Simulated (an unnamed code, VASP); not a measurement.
# Cross-check of WS2 (Tungstenite) between VASP and the unnamed code

Wanted: the spread between two codes on one cell, functional and k mesh. The cell is taken from a series of runs on this material, whose earlier steps may have relaxed or scaled it; both programs get it as it stands.

Program: the unnamed code. Level of theory: plane waves, with VASP 6.6.1 beside it; single point at PBE, spin-orbit coupling, single point at LDA and single point at LDA, spin-orbit coupling. Results are calculated unless marked as measured.

## 1. The structure

The structure is hexagonal, space group P6_3/mmc (No. 194). Conventional cell: a = 3.188 Å, b = 3.188 Å, c = 14.856 Å, α = 90.00°, β = 90.00°, γ = 120.00°. W has 6 S at 2.42 Å nearest. Nearest to S lie 3 W at 2.42 Å. Farther neighbours and most contacts between anions are not listed.

## 2. The unnamed code: single point, PBE, spin-orbit coupling

The unnamed code runs on its fully relativistic PAW (standard-fr) files.

A single point gives forces, pressure and levels at one fixed geometry, so differences don't come from the geometry; what else differs is listed under the comparison.

The input, input.yaml:

```yaml
crystal:
  lattice:
    - [3.1877235893, 0.0, 0.0]
    - [-1.5938617946, 2.7606496086, 0.0]
    - [0.0, 0.0, 14.8562435017]
  atoms:
    - { symbol: W, position: [0.6666666667, 0.3333333333, 0.75] }
    - { symbol: W, position: [0.3333333333, 0.6666666667, 0.25] }
    - { symbol: S, position: [0.6666666667, 0.3333333333, 0.3557536358] }
    - { symbol: S, position: [0.3333333333, 0.6666666667, 0.8557536358] }
    - { symbol: S, position: [0.6666666667, 0.3333333333, 0.1442463642] }
    - { symbol: S, position: [0.3333333333, 0.6666666667, 0.6442463642] }
kpoints:
  mp_grid: { grid: [12, 12, 2] }
  band_path:
    path:
      - [[0.5, 0.0, 0.0], [0.0, 0.0, 0.0], [0.3333333333333, 0.3333333333333, 0.0]]
      - [[0.0, 0.0, 0.0], [0.0, 0.0, 0.5]]
    npoints: 20
scf:
  occupations: { method: fermi_dirac, width: 0.02 }
  n_extra_bands: 20
hamiltonian:
  xc: pbe
  pseudopotentials: { kind: paw_fr }
output:
  forces: true
  stress: true
  fatbands: true
magnetization:
  noncollinear: true
  spin_orbit: true
```

The run is started by

```console
dft run input.yaml --threads 4 --pin off --max-ram 8192MiB --backend cpu --events-out ev --progress --plain --runs-dir out
```

Numbers of over 12 decimals in the logs are rounded to 6 here.

Log:

```text
scf.n_extra_bands = 20 over 52 filled bands (N_el = 52.0): the run solves 72 bands
Engine: dft, aarch64-unknown-linux-gnu
Pseudopotentials: kind: paw_fr
Pseudopotential: W, paw_fr, valence charge 14, recommended cutoff 420 eV (normal), W.paw#standard-fr
Pseudopotential: S, paw_fr, valence charge 6, recommended cutoff 420 eV (normal), S.paw#standard-fr
Functional definition: PBE
  parameter kappa = 0.804
  parameter beta = 0.066725
  exchange = pbe_x(kappa = kappa, mu = beta*pi^2/3)
  correlation = pbe_c(beta = beta)
non-collinear run that drives no moment, with spin-orbit: no starting moment large enough to seed its density (crystal.atoms[].spin), no starting occupations that ask for one, no magnetisation constraint and no magnetic field, so the semilocal B_xc is pinned to zero
Crystal: 6 atoms, lattice volume = 130.738 Å³
Basis set: ecut = 420 eV, 2593 PW (Γ), exchange–correlation on 48×48×200 points (8 copies of the dense FFT grid, shifted against one another)
Bands: 72, of which v1, the nominal top of the filled ones, is band 52 counted from 1 (51 counted from 0)
Symmetry: 24 space group operations + 24 with time reversal
Magnetic group: BNS 194.264 (UNI 1494), of the structure as read, at distance tolerance 5.1e-5 Å
k-points: 38 of 288
Projection manifold: j_resolved (fully-relativistic pseudo-atomic orbitals)
Non-local potential: W, projectors of the file, l = 0: 3, l = 1: 4, l = 2: 4, l = 3: 2
Non-local potential: S, projectors of the file, l = 0: 2, l = 1: 4, l = 2: 4
PAW form: soft (Blöchl's): semilocal exchange-correlation on the pseudo side does not see the compensation charge
PAW one-centre angular grid: W, 590 points (default); XC on 64 Gauss nodes
PAW one-centre angular grid: S, 110 points (default); XC on 64 Gauss nodes
Initial density: superposition of atomic densities (chi_scale 0.1, normalization cell, long waves kept (reshape's long-wave potential 0.07 eV rms))
Initial wavefunctions: pseudopotential atomic-orbital guess
Functional: x = pbe(κ = 0.804, μ = 0.219515), c = pbe(β = 0.066725)
SCF iter   1: F=—  HF=-24432.889013 eV  |F-HF|=—  |Δ(HF+E_count)|=         —  Δρ=3.71e-2  dr2=2.83e0  dr2_m=0.00e0 (ungated)  ethr=3.10e-3  |M|=0.00e0 ∫|m|=0.00e0 μB  |m|>n=0.0e0 m-floor=0.0e0 τ_xc=0.0e0  β_m=0.30  ⟨swp⟩=8.3  Hψ=7553  notcnv=0  defer=76
preconditioner: auto → Resta (q_TF=auto, 2.340 Å⁻¹)  ε∞=5.2  [insulator: Δε(μ)=1.271 eV  Ē_g=9.500 eV  σ=0.020 eV  W_gap=1.00  n_scr=28 (ndim 8)  ℏωp=19.5 eV  f_vac=0.161  D(μ)=0.00/eV (n_scr^D=0)  ε∞_Penn≈5.2]
spin=Noncollinear: Resta preconditioning applied to the charge; magnetization (m_x, m_y, m_z) channels mix plain (no charge-response kernel on spin).
SCF iter   2: F=—  HF=-24432.471261 eV  |F-HF|=—  |Δ(HF+E_count)|=   4.18e-1  Δρ=2.69e-2  dr2=1.51e0  dr2_m=0.00e0 (ungated)  ethr=3.10e-3  |M|=0.00e0 ∫|m|=0.00e0 μB  |m|>n=0.0e0 m-floor=0.0e0 τ_xc=0.0e0  β_m=0.65  ⟨swp⟩=1.3  Hψ=1623  notcnv=0  defer=228
SCF iter   3: F=—  HF=-24432.100393 eV  |F-HF|=—  |Δ(HF+E_count)|=   3.71e-1  Δρ=5.53e-3  dr2=6.78e-2  dr2_m=0.00e0 (ungated)  ethr=2.91e-3  |M|=0.00e0 ∫|m|=0.00e0 μB  |m|>n=0.0e0 m-floor=0.0e0 τ_xc=0.0e0  β_m=0.77  ⟨swp⟩=2.2  Hψ=1810  notcnv=0  defer=284
SCF iter   4: F=—  HF=-24432.095575 eV  |F-HF|=—  |Δ(HF+E_count)|=   4.82e-3  Δρ=2.66e-3  dr2=3.20e-2  dr2_m=0.00e0 (ungated)  ethr=1.30e-4  |M|=0.00e0 ∫|m|=0.00e0 μB  |m|>n=0.0e0 m-floor=0.0e0 τ_xc=0.0e0  β_m=0.76  ⟨swp⟩=2.6  Hψ=2257  notcnv=0  defer=524
SCF iter   5: F=—  HF=-24432.094322 eV  |F-HF|=—  |Δ(HF+E_count)|=   1.25e-3  Δρ=9.88e-4  dr2=6.85e-3  dr2_m=0.00e0 (ungated)  ethr=6.15e-5  |M|=0.00e0 ∫|m|=0.00e0 μB  |m|>n=0.0e0 m-floor=0.0e0 τ_xc=0.0e0  β_m=0.88  ⟨swp⟩=2.1  Hψ=1594  notcnv=0  defer=524
SCF iter   6: F=—  HF=-24432.094068 eV  |F-HF|=—  |Δ(HF+E_count)|=   2.54e-4  Δρ=2.42e-4  dr2=2.21e-4  dr2_m=0.00e0 (ungated)  ethr=1.32e-5  |M|=0.00e0 ∫|m|=0.00e0 μB  |m|>n=0.0e0 m-floor=0.0e0 τ_xc=0.0e0  β_m=0.94  ⟨swp⟩=2.0  Hψ=1711  notcnv=0  defer=524
SCF iter   7: F=—  HF=-24432.094289 eV  |F-HF|=—  |Δ(HF+E_count)|=   2.22e-4  Δρ=7.11e-5  dr2=1.45e-5  dr2_m=0.00e0 (ungated)  ethr=4.24e-7  |M|=0.00e0 ∫|m|=0.00e0 μB  |m|>n=0.0e0 m-floor=0.0e0 τ_xc=0.0e0  β_m=0.97  ⟨swp⟩=2.1  Hψ=1718  notcnv=0  defer=524
SCF iter   8: F=—  HF=-24432.094105 eV  |F-HF|=—  |Δ(HF+E_count)|=   1.84e-4  Δρ=1.72e-5  dr2=8.79e-7  dr2_m=0.00e0 (ungated)  ethr=2.79e-8  |M|=0.00e0 ∫|m|=0.00e0 μB  |m|>n=0.0e0 m-floor=0.0e0 τ_xc=0.0e0  β_m=0.98  ⟨swp⟩=2.2  Hψ=1823  notcnv=0  defer=524
SCF iter   9: F=-24432.094106 eV  HF=-24432.094106 eV  |F-HF|=1.37e-8  |Δ(HF+E_count)|=   5.70e-7  Δρ=2.25e-6  dr2=9.61e-9  dr2_m=0.00e0 (ungated)  ethr=1.92e-10  |M|=0.00e0 ∫|m|=0.00e0 μB  |m|>n=0.0e0 m-floor=0.0e0 τ_xc=0.0e0  ⟨swp⟩=12.7  Hψ=8126  notcnv=0
SCF 1 converged in 9 iterations: F = -24432.094106 eV  dr2 = 9.61e-9
  greatest PAW one-centre occupation: 1.000 electrons in one spin orbital (limit 2), on the W atom at site 1 (counted from 0), in its partial waves of l = 0
NSCF: frozen V_eff on 62 k-points
SCF converged after 9 iterations
Magnetization: |M| = 0.0000 μB,  M = (+0.0000, +0.0000, +0.0000) μB
Absolute magnetization: 0.0000 μB (∫|m|)
  site 0: m = (+0.0000, +0.0000, +0.0000) μB, |m| = 0.0000 μB  (R = 1.00 Å)
  site 1: m = (+0.0000, +0.0000, +0.0000) μB, |m| = 0.0000 μB  (R = 1.00 Å)
  site 2: m = (+0.0000, +0.0000, +0.0000) μB, |m| = 0.0000 μB  (R = 1.00 Å)
  site 3: m = (+0.0000, +0.0000, +0.0000) μB, |m| = 0.0000 μB  (R = 1.00 Å)
  site 4: m = (+0.0000, +0.0000, +0.0000) μB, |m| = 0.0000 μB  (R = 1.00 Å)
  site 5: m = (+0.0000, +0.0000, +0.0000) μB, |m| = 0.0000 μB  (R = 1.00 Å)
Free energy (F): -24432.094106 eV
Harris-Foulkes:  -24432.094106 eV  (|F-HF|=1.37e-8)
Internal energy: -24432.094106 eV  (E = F + TS)
E sigma→0 (E₀):  -24432.094106 eV
Fermi energy:    8.970049 eV
--- Per-component energies (eV) ---
  E_band       = -538.656986
  E_kinetic    = 1330.018779
  E_local      = -5405.441605  (includes V_loc(G=0)·N_el)
  E_nonlocal   = 104.776993
  E_hartree    = 2263.979342
  E_xc         = -922.799435
  E_vxc        = -828.599768  (∫ρ·V_xc dr)
  E_paw        = -19567.418378  (= ΣΔE_a)
  E_vpaw       = -267.366797  (= ΣTr[D̂ρ^β])
  E_aug_tail   = -0.000122  (compensation charges beyond the density's cutoff)
  E_ewald      = -2235.209680
  E_smearing   = -0.000000  (= −TS)
  E_closure    = 0.000000  (closes the sum)
  Σ components = -24432.094106   (vs F -24432.094106, Δ=0.00e0)
--- Forces (eV/Å), atoms counted from 1 ---
  atom   1  W      0.00000000     0.00000000     0.00000000
  atom   2  W     -0.00000000     0.00000000     0.00000000
  atom   3  S     -0.00000000     0.00000000    -0.00265991
  atom   4  S      0.00000000    -0.00000000    -0.00265991
  atom   5  S     -0.00000000     0.00000000     0.00265991
  atom   6  S      0.00000000    -0.00000000     0.00265991
  max |Σ_I F_I| component: 5.78e-18 eV/Å
--- Stress (GPa, compression-positive) ---
       -0.051651       0.000000       0.000000
        0.000000      -0.051651       0.000000
        0.000000       0.000000      -0.016799
  P = ⅓ Tr σ = -0.0400 GPa (-0.400 kbar)
--- Band table (eV; the first three rows and the last of 38) ---
  k-point 0: bands = [... 48 lower, 7.7713, 7.7713, 8.1811, 8.1811, 10.7666, 10.7666, 10.7728, 10.7728, ... 16 higher]
  k-point 1: bands = [... 48 lower, 8.0036, 8.0036, 8.0036, 8.0036, 10.7697, 10.7697, 10.7697, 10.7697, ... 16 higher]
  k-point 2: bands = [... 48 lower, 7.7401, 7.7401, 8.0770, 8.0770, 10.5774, 10.5774, 10.6405, 10.6405, ... 16 higher]
  k-point 37: bands = [... 48 lower, 7.7676, 7.7676, 8.1974, 8.1974, 9.7479, 9.7479, 9.7774, 9.7774, ... 16 higher]
```

Elapsed: 77 s, on 4 threads of Arm Neoverse V2, shared host; peak memory 1.1 GiB.

## 3. VASP: single point, PBE, spin-orbit coupling

The same cell, functional, mesh and smearing now go to VASP, with its own data sets and cutoff.

Lines of VASP's logs that name or quote its potential files are left out.

The input, INCAR:

```
SYSTEM = WS2
PREC = Accurate
ENCUT = 400
EDIFF = 1E-06
NELM = 100
ISMEAR = -1
SIGMA = 0.02
LREAL = .FALSE.
ALGO = Normal
GGA = PE
LNONCOLLINEAR = .TRUE.
MAGMOM = 0 0 0 0 0 0 0 0 0 0 0 0 0 0 0 0 0 0
NBANDS = 48
GGA_COMPAT = .FALSE.
LASPH = .TRUE.
LSORBIT = .TRUE.
LMAXMIX = 4
LORBIT = 11
LWAVE = .FALSE.
LCHARG = .FALSE.
KPAR = 2
ISIF = 2
```

The input, POSCAR:

```
WS2
1.0
    3.1877235893      0.0000000000      0.0000000000
   -1.5938617946      2.7606496086      0.0000000000
    0.0000000000      0.0000000000     14.8562435017
W S
2 4
Direct
    0.6666666667      0.3333333333      0.7500000000
    0.3333333333      0.6666666667      0.2500000000
    0.6666666667      0.3333333333      0.3557536358
    0.3333333333      0.6666666667      0.8557536358
    0.6666666667      0.3333333333      0.1442463642
    0.3333333333      0.6666666667      0.6442463642
```

The input, KPOINTS:

```
Automatic mesh
0
Gamma
12 12 2
0 0 0
```

PAW data sets: W and S (PBE family, release 64).

The run is started by

```console
mpirun -np 2 vasp_ncl
```

Log:

```text
[banner, memory and clock lines left out]
running    2 mpi-ranks, on    1 nodes
 distrk:  each k-point on    1 cores,    2 groups
 distr:  one band on    1 cores,    1 groups

 POSCAR found type information on POSCAR W S
 POSCAR found :  2 types and       6 ions
 LDA part: xc-table for (Slater+PW92), standard interpolation
 POSCAR, INCAR and KPOINTS ok, starting setup
 FFT: planning ... GRIDC
 FFT: planning ... GRID_SOFT
 FFT: planning ... GRID
 WAVECAR not read
 entering main loop
       N       E                     dE             d eps       ncg     rms          rms(c)
DAV:   1     0.174906186868E+03    0.17491E+03   -0.13460E+04  3672   0.106E+03
DAV:   2    -0.338597005000E+02   -0.20877E+03   -0.20014E+03  4856   0.251E+02
DAV:   3    -0.501771119401E+02   -0.16317E+02   -0.16139E+02  4576   0.725E+01
DAV:   4    -0.506836028794E+02   -0.50649E+00   -0.50447E+00  5312   0.132E+01
DAV:   5    -0.506943921841E+02   -0.10789E-01   -0.10776E-01  4680   0.191E+00    0.389E+01
DAV:   6    -0.481929865097E+02    0.25014E+01   -0.11609E+01  5224   0.169E+01    0.177E+01
DAV:   7    -0.478877686266E+02    0.30522E+00   -0.30939E+00  4776   0.105E+01    0.907E+00
DAV:   8    -0.477832223772E+02    0.10455E+00   -0.39881E-01  4896   0.382E+00    0.156E+00
DAV:   9    -0.477753523631E+02    0.78700E-02   -0.63124E-02  4824   0.135E+00    0.679E-01
DAV:  10    -0.477742864447E+02    0.10659E-02   -0.77406E-03  4784   0.521E-01    0.396E-01
DAV:  11    -0.477742024744E+02    0.83970E-04   -0.35392E-03  4992   0.303E-01    0.269E-01
DAV:  12    -0.477742642906E+02   -0.61816E-04   -0.76800E-04  4848   0.158E-01    0.130E-01
DAV:  13    -0.477743107147E+02   -0.46424E-04   -0.83369E-05  4432   0.581E-02    0.886E-02
DAV:  14    -0.477743241277E+02   -0.13413E-04   -0.14710E-05  4832   0.210E-02    0.540E-02
DAV:  15    -0.477743285790E+02   -0.44513E-05   -0.53310E-06  4240   0.142E-02    0.232E-02
DAV:  16    -0.477743283401E+02    0.23893E-06   -0.12069E-06  3464   0.628E-03
   1 F= -.47774328E+02 E0= -.47774328E+02  d E =-.175061E-10  mag=    -0.0000    -0.0000     0.0000
```

OUTCAR, selected parts (step 3):

```text
ion  position               nearest neighbor table
   1  0.667  0.333  0.750-   4 2.42   6 2.42   4 2.42   6 2.42   4 2.42   6 2.42
   2  0.333  0.667  0.250-   3 2.42   5 2.42   3 2.42   5 2.42   3 2.42   5 2.42
   3  0.667  0.333  0.356-   2 2.42   2 2.42   2 2.42
   4  0.333  0.667  0.856-   1 2.42   1 2.42   1 2.42
   5  0.667  0.333  0.144-   2 2.42   2 2.42   2 2.42
   6  0.333  0.667  0.644-   1 2.42   1 2.42   1 2.42

  LATTYP: Found a hexagonal cell.
 ALAT       =     3.1877235893
 C/A-ratio  =     4.6604553643

 Subroutine GETGRP returns: Found 24 space group operations
 (whereof 12 operations were pure point group operations)

The static configuration has the point symmetry D_3d.
 The point group associated with its full space group is D_6h.

 Found     38 irreducible k-points:

   k-points           NKPTS =     38   k-points in BZ     NKDIM =     38   number of bands    NBANDS=     48

   dimension x,y,z NGX =    24 NGY =   24 NGZ =   98
   dimension x,y,z NGXF=    48 NGYF=   48 NGZF=  196

   ENCUT  =  400.0 eV  29.40 Ry    5.42 a.u.   5.20  5.20 24.23*2*pi/ulx,y,z

   NELECT =      36.0000    total number of electrons

 k-points in reciprocal lattice and weights: Automatic mesh
   0.00000000  0.00000000  0.00000000       0.003
   0.08333333 -0.00000000  0.00000000       0.021
   0.16666667 -0.00000000  0.00000000       0.021
   0.25000000 -0.00000000  0.00000000       0.021
   0.33333333 -0.00000000  0.00000000       0.021
   0.41666667 -0.00000000  0.00000000       0.021
   0.50000000 -0.00000000  0.00000000       0.010
   0.08333333  0.08333333  0.00000000       0.021
   0.16666667  0.08333333  0.00000000       0.042
[...]
0.33333333  0.25000000  0.50000000       0.042
   0.33333333  0.33333333  0.50000000       0.007

 average (electrostatic) potential at core
       1 -42.0923       2 -42.0923       3 -87.8298       4 -87.8298       5 -87.8298
       6 -87.8298

 E-fermi :   4.2507

 k-point     1 :       0.0000    0.0000    0.0000
  band No.  band energies     occupation
    ...
     32       2.1257      1.00000
     33       3.4009      1.00000
     34       3.4009      1.00000
     35       3.8047      1.00000
     36       3.8047      1.00000
     37       6.4129      0.00000
     38       6.4129      0.00000
     39       6.4190      0.00000
     40       6.4190      0.00000
     41       6.4442      0.00000
    ...

 k-point     2 :       0.0833   -0.0000    0.0000
  band No.  band energies     occupation
    ...
     32       2.3443      1.00000
     33       3.3693      1.00000
     34       3.3693      1.00000
     35       3.7014      1.00000
     36       3.7014      1.00000
     37       6.2224      0.00000
     38       6.2225      0.00000
     39       6.2859      0.00000
     40       6.2859      0.00000
     41       6.4251      0.00000
    ...

 k-point     3 :       0.1667   -0.0000    0.0000
  band No.  band energies     occupation
    ...
     32       2.3581      1.00000
     33       3.1824      1.00000
     34       3.1824      1.00000
     35       3.3424      1.00000
     36       3.3424      1.00000
     37       5.7833      0.00000
     38       5.7833      0.00000
     39       6.0456      0.00000
     40       6.0456      0.00000
     41       6.3224      0.00000
    ...

  Total       -0.5233855     -0.5233855     -0.4497603     -0.0000000      0.0000000      0.0000000
  in kB       -6.4140346     -6.4140346     -5.5117657     -0.0000000      0.0000000      0.0000000
  external PRESSURE =      -6.1132783 kB  Pullay stress =       0.0000000 kB

  energy-cutoff  :      400.00
  volume of cell :      130.74
      direct lattice vectors                 reciprocal lattice vectors
     3.187723589  0.000000000  0.000000000     0.313703485  0.181116792  0.000000000
    -1.593861795  2.760649609  0.000000000     0.000000000  0.362233583  0.000000000
     0.000000000  0.000000000 14.856243502     0.000000000  0.000000000  0.067311767

 POSITION                                       TOTAL-FORCE (eV/Angst)
 -----------------------------------------------------------------------------------
      1.59386      0.92022     11.14218        -0.000000      0.000000     -0.000000
     -0.00000      1.84043      3.71406        -0.000000      0.000000      0.000000
      1.59386      0.92022      5.28516         0.000000     -0.000000     -0.064031
     -0.00000      1.84043     12.71328         0.000000      0.000000     -0.064031
      1.59386      0.92022      2.14296        -0.000000     -0.000000      0.064031
     -0.00000      1.84043      9.57108        -0.000000      0.000000      0.064031
 -----------------------------------------------------------------------------------
    total drift:                                0.000000     -0.000000     -0.000000

  FREE ENERGIE OF THE ION-ELECTRON SYSTEM (eV)
  ---------------------------------------------------
  free  energy   TOTEN  =       -47.7743283401 eV

  energy  without entropy=      -47.7743283400  energy(sigma->0) =      -47.77432834

 Spin-Orbit-Coupling matrix elements
 Ion:    1  E_soc:     -0.3178113
 Ion:    2  E_soc:     -0.3178113
 Ion:    3  E_soc:     -0.0030400
 Ion:    4  E_soc:     -0.0030400
 Ion:    5  E_soc:     -0.0030400
 Ion:    6  E_soc:     -0.0030400

 total charge
# of ion       s       p       d       tot
------------------------------------------
    1        0.559   0.703   4.210   5.472
    2        0.559   0.703   4.210   5.472
    3        1.359   2.354   0.000   3.713
    4        1.359   2.354   0.000   3.713
    5        1.359   2.354   0.000   3.713
    6        1.359   2.354   0.000   3.713
--------------------------------------------------
tot          6.553  10.823   8.419  25.795

 magnetization (x)
# of ion       s       p       d       tot
------------------------------------------
    1        0.000  -0.000   0.000   0.000
    2       -0.000   0.000   0.000   0.000
    3        0.000   0.000   0.000   0.000
    4        0.000   0.000   0.000   0.000
    5        0.000   0.000   0.000   0.000
    6        0.000  -0.000   0.000  -0.000
--------------------------------------------------
tot          0.000  -0.000   0.000  -0.000

 magnetization (y)
# of ion       s       p       d       tot
------------------------------------------
    1        0.000   0.000  -0.000  -0.000
    2        0.000   0.000  -0.000  -0.000
    3        0.000   0.000   0.000   0.000
    4        0.000   0.000   0.000   0.000
    5        0.000   0.000   0.000   0.000
    6        0.000   0.000   0.000   0.000
--------------------------------------------------
tot          0.000   0.000  -0.000  -0.000

 magnetization (z)
# of ion       s       p       d       tot
------------------------------------------
    1        0.000   0.000   0.000   0.000
    2        0.000   0.000   0.000   0.000
    3        0.000   0.000   0.000   0.000
    4        0.000   0.000   0.000   0.000
    5        0.000   0.000   0.000   0.000
    6        0.000   0.000   0.000   0.000
--------------------------------------------------
tot          0.000   0.000   0.000   0.000

[... 3 further parts left out ...]
```

The run ends at a pressure of -0.61 GPa, with forces up to 0.064 eV/Å.

## 4. Comparison

Known differences besides the PAW data sets themselves: spin-orbit coupling enters by fully relativistic files in the unnamed code and inside the spheres in VASP; the data sets hold 52 valence electrons in the unnamed code (fully relativistic PAW (standard-fr) files) and 36 in VASP; the cutoff is 420 eV in the unnamed code and 400 eV in VASP. Total energies have different zeros and are not compared.

Compared:

```
              quantity  unnamed  VASP  difference
        pressure (GPa)   -0.04  -0.61       +0.57
gap on the k mesh (eV)   1.550  1.538      +0.011
```

Forces (eV/Å; atoms numbered as in POSCAR):

```
atom       unnamed x, y, z          VASP x, y, z
  W1   0.000, 0.000, 0.000   0.000, 0.000, 0.000
  W2   0.000, 0.000, 0.000   0.000, 0.000, 0.000
  S3  0.000, 0.000, -0.003  0.000, 0.000, -0.064
  S4  0.000, 0.000, -0.003  0.000, 0.000, -0.064
  S5   0.000, 0.000, 0.003   0.000, 0.000, 0.064
  S6   0.000, 0.000, 0.003   0.000, 0.000, 0.064
```

The forces differ by 29 meV/Å r.m.s., which is 95.9 % of the r.m.s. force of 0.03 eV/Å (both taken over all components).

## 5. Further runs

The difference is large enough to ask for its cause, so further runs change the set-up of one program at a time, as the table lists.

```
                                                            run  r.m.s. force difference (meV/Å)
                                                       as above                               29
VASP with the data sets W_sv_GW and S_GW and a cutoff of 520 eV                               13
       VASP with the data sets W and S_h and a cutoff of 650 eV                               20
```

(Part 1 of 2 ends here.)

[Lines on the potential files, build, host, timing and source positions are cut from VASP's logs without a mark.]

[Logs are printed without paths, hosts, clocks, repeated set-up lines and the standing remarks that a program may print on its own settings, such as how far it seeks lower states.]

[Hosts, paths, dates, database ids (printed as entryN), source tags and the programs' standing remarks are cut or masked in the printed files.]
